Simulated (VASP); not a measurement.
Runs of VASP 6.6.1 on W. Symmetry: Im-3m, No. 229, cubic system. The conventional cell has a = 3.165 Å, b = 3.165 Å, c = 3.165 Å, α = 90.00°, β = 90.00°, γ = 90.00°. Around W (site symmetry m-3m) lie 8 W at 2.74 Å. 

```tsv
task	cell	gap on the mesh (eV)	pressure (GPa)
single point	a relaxed cell with its volume scaled by 1.06	none	-15.7
relaxation of cell and atoms	relaxed	none	0.0
single point	a relaxed cell with its volume scaled by 1.03	none	-8.5
single point	a relaxed cell with its volume scaled by 0.91	none	35.4
single point	a relaxed cell with its volume scaled by 0.97	none	10.0
single point	a relaxed cell with its volume scaled by 0.94	none	(a)
single point	Im-3m, 16.14 Å³/atom	none	0.0
```

Alike in all rows: level PBE; potentials or basis VASP PAW PBE potentials, release 64 (W_sv); no spin polarisation; k mesh 18 × 18 × 18; cutoff (eV) 350; smearing gaussian 0.1 eV.

Task: Estimate the missing entries.

Result: (a) 21.7.

Caveats: so large a pressure means that the cell lies far from this level's equilibrium, or that cutoff or potentials fall short (some runs); the pressure on the cell as given is tens of GPa (some runs).

A k mesh can miss the band edges, and the runs leave out spin-orbit coupling on W.

A gap of «none» marks a metal or a gap under the smearing width.

Wall time of the runs: PBE single point (6 runs), 16 to 29 s each; PBE cell relaxation, 67 s. They ran on one MPI rank of AMD EPYC 7R13 (Zen 3). Launch command: `mpirun -np 1 vasp_std > vasp.out`. The times give a sense of scale, and aren't a controlled comparison. The hosts were shared, so the times are rough.
